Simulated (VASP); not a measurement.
# TiAs (P6_3/mmc) in VASP: notebook, part 2 of 2

VASP 6.6.1. The steps go on from the part before.

### 4 Single point, PBEsol

Input file INCAR:

```
ALGO     = Normal         # electronic algorithm
EDIFF    = 1E-7           # SCF threshold, eV
ENCUT    = 520            # plane-wave cutoff, eV
GGA      = PS             # functional
ISIF     = 2              # what is computed and relaxed
ISMEAR   = -1             # smearing method
KPAR     = 2            
LASPH    = T              # aspherical terms in the spheres
LCHARG   = F              # write CHGCAR
LREAL    = F              # projectors in reciprocal space
LWAVE    = F              # write WAVECAR
NBANDS   = 44             # bands
NELM     = 80             # most SCF steps
PREC     = Accurate       # precision mode
SIGMA    = 0.05           # smearing width, eV
```

Input file KPOINTS:

```
k-points
0
Gamma
  8 8 3
```

Input file POSCAR:

```
TiAs
1.0
    3.6500000000      0.0000000000      0.0000000000
   -1.8250000000      3.1609927238      0.0000000000
    0.0000000000      0.0000000000     12.3000000000
As Ti
4 4
Direct
    0.6666666667      0.3333333333      0.2500000000
    0.3333333333      0.6666666667      0.7500000000
    0.0000000000      0.0000000000      0.5000000000
    0.0000000000      0.0000000000      0.0000000000
    0.6666666667      0.3333333333      0.8750000000
    0.3333333333      0.6666666667      0.3750000000
    0.6666666667      0.3333333333      0.6250000000
    0.3333333333      0.6666666667      0.1250000000
```

Potentials or basis: VASP PAW PBE potentials, release 64 (As, Ti_sv).

Command:

```console
cat potpaw_PBE.64/As/POTCAR potpaw_PBE.64/Ti_sv/POTCAR > POTCAR
mpirun -np 2 vasp_std > vasp.out
```

OUTCAR:

```text
EDIFF = 1E-7
   ENCUT = 520
   GGA = PS
   ISIF = 2
   ISMEAR = -1
   LASPH = T
   LREAL = F
   NELM = 80
   PREC = Accurate

 ion  position               nearest neighbor table
   1  0.667  0.333  0.250-   6 2.61   8 2.61   6 2.61   8 2.61   6 2.61   8 2.61
   2  0.333  0.667  0.750-   5 2.61   7 2.61   5 2.61   7 2.61   5 2.61   7 2.61
   3  0.000  0.000  0.500-   6 2.61   7 2.61   6 2.61   7 2.61   7 2.61   6 2.61
   4  0.000  0.000  0.000-   5 2.61   8 2.61   8 2.61   5 2.61   5 2.61   8 2.61
   5  0.667  0.333  0.875-   2 2.61   4 2.61   2 2.61   4 2.61   4 2.61   2 2.61
   6  0.333  0.667  0.375-   1 2.61   3 2.61   1 2.61   3 2.61   3 2.61   1 2.61
   7  0.667  0.333  0.625-   2 2.61   3 2.61   2 2.61   3 2.61   3 2.61   2 2.61
   8  0.333  0.667  0.125-   1 2.61   4 2.61   1 2.61   4 2.61   4 2.61   1 2.61

  LATTYP: Found a hexagonal cell.
 ALAT       =     3.6500000000
 C/A-ratio  =     3.3698630137

  Lattice vectors:

 A1 = (   3.6500000000,   0.0000000000,   0.0000000000)
 A2 = (  -1.8250000000,   3.1609927238,   0.0000000000)
 A3 = (   0.0000000000,   0.0000000000,  12.3000000000)

[... 189 lines left out ...]
 Fermi energy:         7.6206610847

 k-point     1 :       0.0000    0.0000    0.0000
  band No.  band energies     occupation
      1     -49.6484      2.00000
      2     -49.6456      2.00000
      3     -49.6372      2.00000
      4     -49.6344      2.00000
      5     -26.0484      2.00000
      6     -26.0233      2.00000
[... 929 lines left out ...]
     43       9.1254      0.00000
     44       9.2219      0.00000

------------------------ aborting loop because EDIFF is reached ----------------------------------------

  FORCE on cell =-STRESS in cart. coord.  units (eV):
  Direction    XX          YY          ZZ          XY          YZ          ZX
  --------------------------------------------------------------------------------------
  -------------------------------------------------------------------------------------
  Total       -4.7725087     -4.7725087     -5.4936256      0.0000000      0.0000000      0.0000000
  in kB      -53.8810234    -53.8810234    -62.0223435      0.0000000      0.0000000      0.0000000
  external PRESSURE =     -56.5947968 kB  Pullay stress =       0.0000000 kB

 VOLUME and BASIS-vectors are now :
 -----------------------------------------------------------------------------
  energy-cutoff  :      520.00
  volume of cell :      141.91
      direct lattice vectors                 reciprocal lattice vectors
     3.650000000  0.000000000  0.000000000     0.273972603  0.158178156  0.000000000
    -1.825000000  3.160992724  0.000000000     0.000000000  0.316356312  0.000000000
     0.000000000  0.000000000 12.300000000     0.000000000  0.000000000  0.081300813

 POSITION                                       TOTAL-FORCE (eV/Angst)
 -----------------------------------------------------------------------------------
      1.82500      1.05366      3.07500         0.000000      0.000000      0.000000
     -0.00000      2.10733      9.22500         0.000000     -0.000000      0.000000
      0.00000      0.00000      6.15000         0.000000      0.000000      0.000000
      0.00000      0.00000      0.00000         0.000000      0.000000      0.000000
      1.82500      1.05366     10.76250        -0.000000      0.000000      0.895608
     -0.00000      2.10733      4.61250        -0.000000     -0.000000      0.895608
      1.82500      1.05366      7.68750        -0.000000      0.000000     -0.895608
     -0.00000      2.10733      1.53750         0.000000     -0.000000     -0.895608
 -----------------------------------------------------------------------------------
    total drift:                                0.000000      0.000000     -0.000000

  FREE ENERGIE OF THE ION-ELECTRON SYSTEM (eV)
  ---------------------------------------------------
  free  energy   TOTEN  =       -61.3230154243 eV

  energy  without entropy=      -61.2710174924  energy(sigma->0) =      -61.29701646
```

OSZICAR:

```text
N       E                     dE             d eps       ncg     rms          rms(c)
DAV:   1     0.826256052350E+03    0.82626E+03   -0.32611E+04  1760   0.170E+03
DAV:   2     0.490435652309E+02   -0.77721E+03   -0.75864E+03  1764   0.518E+02
DAV:   3    -0.580479905433E+02   -0.10709E+03   -0.10457E+03  2716   0.165E+02
DAV:   4    -0.701573352932E+02   -0.12109E+02   -0.12035E+02  2672   0.486E+01
DAV:   5    -0.708877030235E+02   -0.73037E+00   -0.72946E+00  2616   0.111E+01    0.224E+01
DAV:   6    -0.618133963645E+02    0.90743E+01   -0.75535E+01  2300   0.498E+01    0.637E+00
DAV:   7    -0.613718703816E+02    0.44153E+00   -0.95904E+00  2352   0.177E+01    0.398E+00
DAV:   8    -0.613255372334E+02    0.46333E-01   -0.79432E-01  2620   0.459E+00    0.110E+00
DAV:   9    -0.613215526901E+02    0.39845E-02   -0.12298E-01  2472   0.218E+00    0.410E-01
DAV:  10    -0.613230918439E+02   -0.15392E-02   -0.57252E-03  2616   0.502E-01    0.850E-02
DAV:  11    -0.613230364047E+02    0.55439E-04   -0.15340E-03  2688   0.231E-01    0.497E-02
DAV:  12    -0.613230184453E+02    0.17959E-04   -0.22882E-04  2644   0.816E-02    0.677E-03
DAV:  13    -0.613230143069E+02    0.41384E-05   -0.96577E-06  2416   0.236E-02    0.281E-03
DAV:  14    -0.613230154168E+02   -0.11099E-05   -0.11051E-06  2384   0.642E-03    0.180E-03
DAV:  15    -0.613230154243E+02   -0.74569E-08   -0.92853E-07  1992   0.535E-03
   1 F= -.61323015E+02 E0= -.61297016E+02  d E =-.519979E-01
```

stdout:

```text
POSCAR found type information on POSCAR AsTi
 POSCAR found :  2 types and       8 ions
 scaLAPACK will be used
 -----------------------------------------------------------------------------
|                                                                             |
|                                                                             |
|     You enforced a specific xc type in the INCAR file but a different       |
|     I HOPE YOU KNOW WHAT YOU ARE DOING!                                     |
|                                                                             |
 -----------------------------------------------------------------------------

 LDA part: xc-table for (Slater+PW92), standard interpolation
 POSCAR, INCAR and KPOINTS ok, starting setup
 FFT: planning ... GRIDC
 FFT: planning ... GRID_SOFT
 FFT: planning ... GRID
 WAVECAR not read
 entering main loop
```

Wall time 2.4 min (2 MPI ranks of Intel Xeon Platinum 8375C at 2.90GHz (Ice Lake), shared host); peak memory 0.29 GiB.

Results:

```yaml
Free_energy: -61.3230 eV
Pressure: -5.7 GPa
Largest_force: 0.896 eV/Å
Band_gap_on_the_k_mesh: none (metal or under the smearing width)
```

Forces in eV/Å, atoms in the order of the input:
```
As   0.000  0.000  0.000
As   0.000  0.000  0.000
As   0.000  0.000  0.000
As   0.000  0.000  0.000
Ti   0.000  0.000  0.896
Ti   0.000  0.000  0.896
Ti   0.000  0.000 -0.896
Ti   0.000  0.000 -0.896
```

Stress tensor (GPa, compression positive):
```
-5.39  0.00  0.00
 0.00 -5.39  0.00
 0.00  0.00 -6.20
```

Levels at points of the mesh, in eV from the Fermi level:
```csv
k point,band 30,band 31,band 32,band 33,band 34,band 35,band 36,band 37,band 38,band 39
"(0.00, 0.00, 0.00)",-1.02,-0.26,-0.26,-0.20,-0.20,0.25,0.25,0.44,0.47,0.49
"(0.50, 0.00, 0.00)",-2.39,-2.35,-1.64,-1.43,-0.59,-0.20,0.74,0.90,1.04,1.15
```

Caveat: the PAW data sets were made with another functional, which shifts forces and pressure a little.

### 5 Overview

| level | cell | ladder | gap on the mesh (eV) | pressure (GPa) | largest force (eV/Å) |
| --- | --- | --- | --- | --- | --- |
| PBE | as given | - | none | -1.2 | 0.90 |
| PBE | atoms moved at random, drawn with an rms of 0.05 Å | - | none | -1.1 | 1.16 |
| PBEsol | as given | free | none | -5.7 | 0.90 |

Alike in all rows: task single point; potentials or basis VASP PAW PBE potentials, release 64 (As, Ti_sv); no spin polarisation; k mesh 8 × 8 × 3; cutoff (eV) 520; smearing fermi-dirac 0.05 eV.

Caveats: the PAW data sets were made with another functional, which shifts forces and pressure a little (some runs).

Total energies depend on the potentials used, so only differences within one code and one set of settings carry meaning.
